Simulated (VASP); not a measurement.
# Si (I4/mmm) in VASP: further runs, part 2 of 2

VASP 6.6.1. The steps go on from the part before.

## Step 4: Single point, LDA

This run uses another cell than the first one, of 21.26 Å³/atom.

INCAR reads:

```
ALGO = Normal
EDIFF = 1E-6
ENCUT = 520
GGA = CA
ISIF = 2
ISMEAR = -1
LASPH = T
LCHARG = F
LREAL = F
LWAVE = F
NBANDS = 16
NELM = 100
PREC = Accurate
SIGMA = 0.05
```

KPOINTS reads:

```
k-points
0
Gamma
  8 8 8
```

POSCAR reads:

```
Si
1.0
   -3.3254442900      3.3254442900      1.9223856600
    3.3254442900     -3.3254442900      1.9223856600
    3.3254442900      3.3254442900     -1.9223856600
Si
4
Direct
    0.8211989400      0.1788010600      0.0000000000
    0.1788010600      0.8211989400      0.0000000000
    0.8211989400      0.8211989400      0.6423978800
    0.1788010600      0.1788010600      0.3576021200
```

Potentials or basis: VASP PAW LDA potentials, release 64 (Si).

Launch:

```console
> cat potpaw_LDA.64/Si/POTCAR > POTCAR
> mpirun -np 1 vasp_std > vasp.out
```

OUTCAR:

```text
EDIFF = 1E-6
   ENCUT = 520
   GGA = CA
   ISIF = 2
   ISMEAR = -1
   LASPH = T
   LREAL = F
   NELM = 100
   PREC = Accurate

 ion  position               nearest neighbor table
   1  0.821  0.179  0.000-   2 2.34   2 2.34   4 2.38   3 2.38
   2  0.179  0.821  0.000-   1 2.34   1 2.34   4 2.38   3 2.38
   3  0.821  0.821  0.642-   4 2.34   4 2.34   1 2.38   2 2.38
   4  0.179  0.179  0.358-   3 2.34   3 2.34   2 2.38   1 2.38

  LATTYP: Found a body centered tetragonal cell.
 ALAT       =     6.6508885800
 C/A-ratio  =     0.5780838566

  Lattice vectors:

 A1 = (  -3.3254442900,   3.3254442900,   1.9223856600)
 A2 = (   3.3254442900,  -3.3254442900,   1.9223856600)
 A3 = (   3.3254442900,   3.3254442900,  -1.9223856600)

Analysis of symmetry for initial positions (statically):
=====================================================================
 Subroutine PRICEL returns:
 Original cell was already a primitive cell.

 Routine SETGRP: Setting up the symmetry group for a
 body centered tetragonal supercell.

 Subroutine GETGRP returns: Found 16 space group operations
[... 165 lines left out ...]
  free energy    TOTEN  =       -23.37075684 eV

  energy without entropy =      -23.37020318  energy(sigma->0) =      -23.37048001

 E-fermi :   5.4506     XC(G=0):  -9.3057

 val. band max:        5.3783495133   @ k =   0.5000   0.5000   0.5000
 cond. band min:       5.5290388268   @ k =   0.2500   0.2500   0.2500
 fundamental gap:      0.1506893135
 Fermi energy:         5.4505608664

 k-point     1 :       0.0000    0.0000    0.0000
  band No.  band energies     occupation
      1      -6.6598      2.00000
      2      -2.4360      2.00000
      3      -0.1957      2.00000
      4      -0.1957      2.00000
      5       1.6129      2.00000
      6       3.8953      2.00000
[... 433 lines left out ...]
      3      -2.3297      2.00000
      4      -1.1626      2.00000
      5       1.4807      2.00000
      6       2.5255      2.00000
[... 8 lines left out ...]
     15      12.6569      0.00000
     16      13.6652      0.00000

 [... further k-points ...]
[... 5 lines left out ...]
  --------------------------------------------------------------------------------------
  -------------------------------------------------------------------------------------
  Total       -0.9241125     -0.9241125     -1.0431765      0.0000000      0.0000000      0.0000000
  in kB      -17.4114743    -17.4114743    -19.6547954      0.0000000      0.0000000      0.0000000
  external PRESSURE =     -18.1592480 kB  Pullay stress =       0.0000000 kB

 VOLUME and BASIS-vectors are now :
 -----------------------------------------------------------------------------
  energy-cutoff  :      520.00
  volume of cell :       85.04
      direct lattice vectors                 reciprocal lattice vectors
    -3.325444290  3.325444290  1.922385660     0.000000000  0.150355849  0.260093492
     3.325444290 -3.325444290  1.922385660     0.150355849  0.000000000  0.260093492
     3.325444290  3.325444290 -1.922385660     0.150355849  0.150355849  0.000000000

 POSITION                                       TOTAL-FORCE (eV/Angst)
 -----------------------------------------------------------------------------------
     -2.13626      2.13626      1.92239        -0.014894      0.014894      0.000000
      2.13626     -2.13626      1.92239         0.014894     -0.014894     -0.000000
      2.13626      2.13626      1.92239         0.014894      0.014894     -0.000000
      1.18919      1.18919     -0.00000        -0.014894     -0.014894     -0.000000
 -----------------------------------------------------------------------------------
    total drift:                               -0.000000     -0.000000      0.000000

  FREE ENERGIE OF THE ION-ELECTRON SYSTEM (eV)
  ---------------------------------------------------
  free  energy   TOTEN  =       -23.3707568387 eV

  energy  without entropy=      -23.3702031786  energy(sigma->0) =      -23.37048001
```

OSZICAR:

```text
N       E                     dE             d eps       ncg     rms          rms(c)
DAV:   1     0.229081917057E+02    0.22908E+02   -0.59210E+03  1888   0.813E+02
DAV:   2    -0.220822636553E+02   -0.44990E+02   -0.40393E+02  2584   0.116E+02
DAV:   3    -0.239372735000E+02   -0.18550E+01   -0.18414E+01  2528   0.226E+01
DAV:   4    -0.239617485235E+02   -0.24475E-01   -0.24471E-01  2376   0.336E+00
DAV:   5    -0.239622790248E+02   -0.53050E-03   -0.53047E-03  2632   0.465E-01    0.699E+00
DAV:   6    -0.235470588180E+02    0.41522E+00   -0.18998E-01  2152   0.206E+00    0.417E+00
DAV:   7    -0.233704558939E+02    0.17660E+00   -0.32010E-01  2328   0.265E+00    0.402E-01
DAV:   8    -0.233706034308E+02   -0.14754E-03   -0.31044E-02  2248   0.956E-01    0.192E-01
DAV:   9    -0.233707496159E+02   -0.14619E-03   -0.15523E-03  2536   0.224E-01    0.902E-02
DAV:  10    -0.233707565791E+02   -0.69633E-05   -0.28944E-04  2352   0.865E-02    0.330E-02
DAV:  11    -0.233707575865E+02   -0.10073E-05   -0.18613E-05  2432   0.244E-02    0.117E-02
DAV:  12    -0.233707568387E+02    0.74776E-06   -0.42303E-06  2376   0.106E-02
   1 F= -.23370757E+02 E0= -.23370480E+02  d E =-.553660E-03
```

Wall time 41 s (1 thread of Intel Xeon 6975P-C (Granite Rapids), shared host); peak memory 0.2 GiB.

Results:

* Free energy: -23.3708 eV
* Pressure: -1.8 GPa
* Largest force: 0.021 eV/Å
* Band gap on the k mesh: 0.15 eV (least direct gap 0.28 eV)

Forces on the atoms (eV/Å):
```
Si  -0.015  0.015  0.000
Si   0.015 -0.015  0.000
Si   0.015  0.015  0.000
Si  -0.015 -0.015  0.000
```

Stress tensor (GPa, compression positive):
```
-1.74  0.00  0.00
 0.00 -1.74  0.00
 0.00  0.00 -1.97
```

Levels at points of the mesh, in eV from the valence-band top:
```csv
k point,band 4,band 5,band 6,band 7,band 8,band 9,band 10,band 11,band 12,band 13
"(0.00, 0.00, 0.00)",-5.57,-3.77,-1.48,-1.48,-0.55,1.39,1.51,1.51,2.26,2.26
"(0.50, 0.00, 0.00)",-6.14,-4.35,-3.51,-2.38,-1.42,0.75,2.30,2.94,3.45,4.12
"(0.50, 0.50, 0.00)",-4.95,-2.84,-2.00,-1.91,-1.62,1.53,1.84,1.86,3.92,4.28
"(0.50, 0.50, 0.50)",-5.04,-2.93,-0.22,0.00,0.00,0.28,3.07,3.44,3.99,4.45
```

## Step 5: Single point, LDA

This run uses another cell than the first one, of 21.68 Å³/atom.

INCAR reads:

```
SYSTEM = Si
  ALGO = Normal
  EDIFF = 1E-6
  ENCUT = 520
  ISIF = 2
  ISMEAR = -1
  LASPH = .True.
  LCHARG = .True.
  LELF = .True.
  LREAL = .False.
  LVHAR = .True.
  LWAVE = .False.
  NBANDS = 16
  NELM = 100
  PREC = Accurate
  SIGMA = 0.05
```

KPOINTS reads:

```
k-points
0
Gamma
  8 8 8
  0 0 0
```

POSCAR reads:

```
Si
1.0
   -3.3474677417      3.3474677417      1.9351170619
    3.3474677417     -3.3474677417      1.9351170619
    3.3474677417      3.3474677417     -1.9351170619
Si
4
Direct
    0.8211989400      0.1788010600      0.0000000000
    0.1788010600      0.8211989400      0.0000000000
    0.8211989400      0.8211989400      0.6423978800
    0.1788010600      0.1788010600      0.3576021200
```

Launch:

```console
> cat potpaw_LDA.64/Si/POTCAR > POTCAR
> mpirun -np 1 vasp_std > vasp.out
```

Wall time 36 s (1 thread of Intel Xeon 6975P-C (Granite Rapids), shared host); peak memory 0.21 GiB.

Results (log left out):

```
Free energy            : -23.3433 eV
Pressure               : -3.4 GPa
Largest force          : 0.048 eV/Å
Band gap on the k mesh : 0.15 eV (least direct gap 0.30 eV)
```

Forces in eV/Å, atoms in the order of the input:
```
Si  -0.034  0.034  0.000
Si   0.034 -0.034  0.000
Si   0.034  0.034  0.000
Si  -0.034 -0.034  0.000
```

Stress tensor (GPa, compression positive):
```
-3.26  0.00  0.00
 0.00 -3.26  0.00
 0.00  0.00 -3.56
```

Levels at points of the mesh, in eV from the valence-band top:
```csv
k point,band 5,band 6,band 7,band 8,band 9,band 10,band 11,band 12
"(0.00, 0.00, 0.00)",-3.68,-1.46,-1.46,-0.53,1.42,1.46,1.46,2.26
"(0.50, 0.00, 0.00)",-4.26,-3.44,-2.33,-1.40,0.78,2.27,2.95,3.46
"(0.50, 0.50, 0.00)",-2.78,-1.96,-1.86,-1.59,1.52,1.84,1.86,3.88
"(0.50, 0.50, 0.50)",-2.88,-0.22,0.00,0.00,0.30,2.83,3.41,3.97
```

Caveat: the cell is stretched beyond the rest volume of this level. A k mesh can miss the band edges.

## Step 6: Single point, LDA

This run uses another cell than the first one, of 22.11 Å³/atom.

INCAR reads:

```
SYSTEM = Si
ALGO = Normal
EDIFF = 1E-7
ENCUT = 520
GGA = CA
ISIF = 2
ISMEAR = -1
LASPH = .True.
LCHARG = .False.
LREAL = .False.
LWAVE = .False.
NBANDS = 16
NELM = 80
PREC = Accurate
SIGMA = 0.05
```

KPOINTS is that of step 5.

POSCAR reads:

```
Si
1.0
   -3.3692051543      3.3692051543      1.9476831092
    3.3692051543     -3.3692051543      1.9476831092
    3.3692051543      3.3692051543     -1.9476831092
Si
4
Direct
    0.8211989400      0.1788010600      0.0000000000
    0.1788010600      0.8211989400      0.0000000000
    0.8211989400      0.8211989400      0.6423978800
    0.1788010600      0.1788010600      0.3576021200
```

Potentials or basis: VASP PAW LDA potentials, release 64 (Si).

Launch:

```console
> cat potpaw_LDA.64/Si/POTCAR > POTCAR
> mpirun -np 1 vasp_std > vasp.out
```

OUTCAR:

```text
SYSTEM = Si
   EDIFF = 1E-7
   ENCUT = 520
   GGA = CA
   ISIF = 2
   ISMEAR = -1
   LASPH = .True.
   LREAL = .False.
   NELM = 80
   PREC = Accurate

 ion  position               nearest neighbor table
   1  0.821  0.179  0.000-   2 2.37   2 2.37   4 2.41   3 2.41
   2  0.179  0.821  0.000-   1 2.37   1 2.37   4 2.41   3 2.41
   3  0.821  0.821  0.642-   4 2.37   4 2.37   1 2.41   2 2.41
   4  0.179  0.179  0.358-   3 2.37   3 2.37   2 2.41   1 2.41

  LATTYP: Found a body centered tetragonal cell.
 ALAT       =     6.7384103086
 C/A-ratio  =     0.5780838566

  Lattice vectors:

 A1 = (  -3.3692051543,   3.3692051543,   1.9476831092)
 A2 = (   3.3692051543,  -3.3692051543,   1.9476831092)
 A3 = (   3.3692051543,   3.3692051543,  -1.9476831092)

Analysis of symmetry for initial positions (statically):
=====================================================================
 Subroutine PRICEL returns:
 Original cell was already a primitive cell.

 Routine SETGRP: Setting up the symmetry group for a
 body centered tetragonal supercell.

 Subroutine GETGRP returns: Found 16 space group operations
 (whereof 16 operations were pure point group operations)
 out of a pool of 16 trial point group operations.

The static configuration has the point symmetry D_4h.

Analysis of symmetry for dynamics (positions and initial velocities):
=====================================================================
 Subroutine PRICEL returns:
 Original cell was already a primitive cell.

 Routine SETGRP: Setting up the symmetry group for a
 body centered tetragonal supercell.

 Subroutine GETGRP returns: Found 16 space group operations
 (whereof 16 operations were pure point group operations)
 out of a pool of 16 trial point group operations.

The dynamic configuration has the point symmetry D_4h.

 Subroutine INISYM returns: Found 16 space group operations
 (whereof 16 operations are pure point group operations),
 and found     1 'primitive' translations

----------------------------------------------------------------------------------------

[... 120 lines left out ...]
   LORBIT       =      0    0 simple, 1 ext, 2 COOP (PROOUT), +10 PAW based schemes
   GGA     = CA    functional components
   LHFCALC =     F    Hartree Fock is set to
   AEXX    =    0.0000 exact exchange contribution
   IVDW    =     0    specifies the selected vdW correction
   LEPSILON=     F    determine dielectric tensor
   LRPA    =     F    only Hartree local field effects (RPA)
 non-spin polarized calculation
  energy-cutoff  :      520.00
  volume of cell :       88.44
 maximum number of plane-waves:      2440
 NGX is ok and might be reduce to    40
   NGX = 19   NGY = 19   NGZ = 19

 number of electron      16.0000000 magnetization

 Free energy of the ion-electron system (eV)
  ---------------------------------------------------
  ext. energy  EPLUGINS =         0.00000000
  ---------------------------------------------------
  free energy    TOTEN  =       -23.30041798 eV

  energy without entropy =      -23.29993539  energy(sigma->0) =      -23.30017669

 E-fermi :   5.0680     XC(G=0):  -9.1615

 val. band max:        4.9896130482   @ k =   0.5000   0.5000   0.5000
 cond. band min:       5.1382178491   @ k =   0.2500   0.2500   0.2500
 fundamental gap:      0.1486048009
 Fermi energy:         5.0680051644

 k-point     1 :       0.0000    0.0000    0.0000
  band No.  band energies     occupation
      1      -6.7760      2.00000
      2      -2.7228      2.00000
      3      -0.4833      2.00000
      4      -0.4833      2.00000
      5       1.3852      2.00000
      6       3.5570      2.00000
[... 433 lines left out ...]
      3      -2.5973      2.00000
      4      -1.4188      2.00000
      5       1.2371      2.00000
      6       2.2447      2.00000
[... 8 lines left out ...]
     15      12.1800      0.00000
     16      13.1246      0.00000

 [... further k-points ...]

------------------------ aborting loop because EDIFF is reached ----------------------------------------

  FORCE on cell =-STRESS in cart. coord.  units (eV):
  Direction    XX          YY          ZZ          XY          YZ          ZX
  --------------------------------------------------------------------------------------
  -------------------------------------------------------------------------------------
  Total       -2.5456625     -2.5456625     -2.7521833      0.0000000      0.0000000      0.0000000
  in kB      -46.1188226    -46.1188226    -49.8602818      0.0000000      0.0000000      0.0000000
  external PRESSURE =     -47.3659757 kB  Pullay stress =       0.0000000 kB

 VOLUME and BASIS-vectors are now :
 -----------------------------------------------------------------------------
  energy-cutoff  :      520.00
  volume of cell :       88.44
      direct lattice vectors                 reciprocal lattice vectors
    -3.369205154  3.369205154  1.947683109     0.000000000  0.148402955  0.256715272
     3.369205154 -3.369205154  1.947683109     0.148402955  0.000000000  0.256715272
     3.369205154  3.369205154 -1.947683109     0.148402955  0.148402955  0.000000000

 POSITION                                       TOTAL-FORCE (eV/Angst)
 -----------------------------------------------------------------------------------
     -2.16437      2.16437      1.94768        -0.051611      0.051611     -0.000000
      2.16437     -2.16437      1.94768         0.051611     -0.051611     -0.000000
      2.16437      2.16437      1.94768         0.051611      0.051611      0.000000
      1.20483      1.20483     -0.00000        -0.051611     -0.051611     -0.000000
 -----------------------------------------------------------------------------------
    total drift:                               -0.000000     -0.000000      0.000000

  FREE ENERGIE OF THE ION-ELECTRON SYSTEM (eV)
  ---------------------------------------------------
  free  energy   TOTEN  =       -23.3004179831 eV

  energy  without entropy=      -23.2999353943  energy(sigma->0) =      -23.30017669
```

OSZICAR:

```text
N       E                     dE             d eps       ncg     rms          rms(c)
DAV:   1     0.240205346236E+02    0.24021E+02   -0.58031E+03  1888   0.808E+02
DAV:   2    -0.218517585400E+02   -0.45872E+02   -0.41347E+02  2592   0.116E+02
DAV:   3    -0.238083049500E+02   -0.19565E+01   -0.19401E+01  2632   0.229E+01
DAV:   4    -0.238352707672E+02   -0.26966E-01   -0.26960E-01  2344   0.347E+00
DAV:   5    -0.238358589813E+02   -0.58821E-03   -0.58820E-03  2640   0.486E-01    0.664E+00
DAV:   6    -0.234633020594E+02    0.37256E+00   -0.16677E-01  2144   0.191E+00    0.395E+00
DAV:   7    -0.233000185001E+02    0.16328E+00   -0.28921E-01  2280   0.249E+00    0.347E-01
DAV:   8    -0.233002580824E+02   -0.23958E-03   -0.28221E-02  2216   0.905E-01    0.182E-01
DAV:   9    -0.233003996437E+02   -0.14156E-03   -0.14457E-03  2504   0.215E-01    0.914E-02
DAV:  10    -0.233004163516E+02   -0.16708E-04   -0.25568E-04  2408   0.807E-02    0.313E-02
DAV:  11    -0.233004186525E+02   -0.23009E-05   -0.16999E-05  2472   0.230E-02    0.115E-02
DAV:  12    -0.233004180059E+02    0.64655E-06   -0.37500E-06  2400   0.990E-03    0.216E-03
DAV:  13    -0.233004179831E+02    0.22791E-07   -0.61120E-07  2368   0.400E-03
   1 F= -.23300418E+02 E0= -.23300177E+02  d E =-.482589E-03
```

stdout:

```text
POSCAR found type information on POSCAR Si
 POSCAR found :  1 types and       4 ions
 scaLAPACK will be used
 LDA part: xc-table for (Slater(with rela. corr.)+CA(PZ))
 , standard interpolation
 POSCAR, INCAR and KPOINTS ok, starting setup
 FFT: planning ... GRIDC
 FFT: planning ... GRID_SOFT
 FFT: planning ... GRID
 WAVECAR not read
 entering main loop
```

It took 39 s on 1 thread of Intel Xeon 6975P-C (Granite Rapids), shared host; peak memory 0.21 GiB.

What came out:

```yaml
Free_energy: -23.3004 eV
Pressure: -4.7 GPa
Largest_force: 0.073 eV/Å
Band_gap_on_the_k_mesh: 0.15 eV (least direct gap 0.32 eV)
```

Forces on the atoms (eV/Å):
```
Si  -0.052  0.052  0.000
Si   0.052 -0.052  0.000
Si   0.052  0.052  0.000
Si  -0.052 -0.052  0.000
```

Stress tensor (GPa, compression positive):
```
-4.61  0.00  0.00
 0.00 -4.61  0.00
 0.00  0.00 -4.99
```

Levels at points of the mesh, in eV from the valence-band top:
```csv
k point,band 5,band 6,band 7,band 8,band 9,band 10,band 11,band 12
"(0.00, 0.00, 0.00)",-3.60,-1.43,-1.43,-0.51,1.42,1.42,1.44,2.27
"(0.50, 0.00, 0.00)",-4.18,-3.37,-2.28,-1.37,0.81,2.24,2.96,3.47
"(0.50, 0.50, 0.00)",-2.71,-1.92,-1.82,-1.56,1.50,1.84,1.85,3.84
"(0.50, 0.50, 0.50)",-2.82,-0.22,0.00,0.00,0.32,2.61,3.38,3.96
```

Caveat: the cell is stretched beyond the rest volume of this level.

## Step 7: The runs side by side

| cell | gap on the mesh (eV) | pressure (GPa) | largest force (eV/Å) |
| --- | --- | --- | --- |
| a = 4.977 Å, angles 98.2, 98.2, 135.5°, 4 atoms | 0.03 | 3.9 | 0.07 |
| a = 5.012 Å, angles 98.2, 98.2, 135.5°, 4 atoms | 0.10 | 1.8 | 0.04 |
| a = 5.081 Å, angles 98.2, 98.2, 135.5°, 4 atoms | 0.15 | -1.8 | 0.02 |
| a = 5.114 Å, angles 98.2, 98.2, 135.5°, 4 atoms | 0.15 | -3.4 | 0.05 |
| a = 5.147 Å, angles 98.2, 98.2, 135.5°, 4 atoms | 0.15 | -4.7 | 0.07 |

Alike in all rows: task single point; level LDA; potentials or basis VASP PAW LDA potentials, release 64 (Si); no spin polarisation; k mesh 8 × 8 × 8; cutoff (eV) 520; smearing fermi-dirac 0.05 eV.

Caveats: the cell is stretched beyond the rest volume of this level (at least some runs); the cell is squeezed below the rest volume of this level (at least some runs).

Total energies depend on the potentials used, so only differences within one code and one set of settings carry meaning.
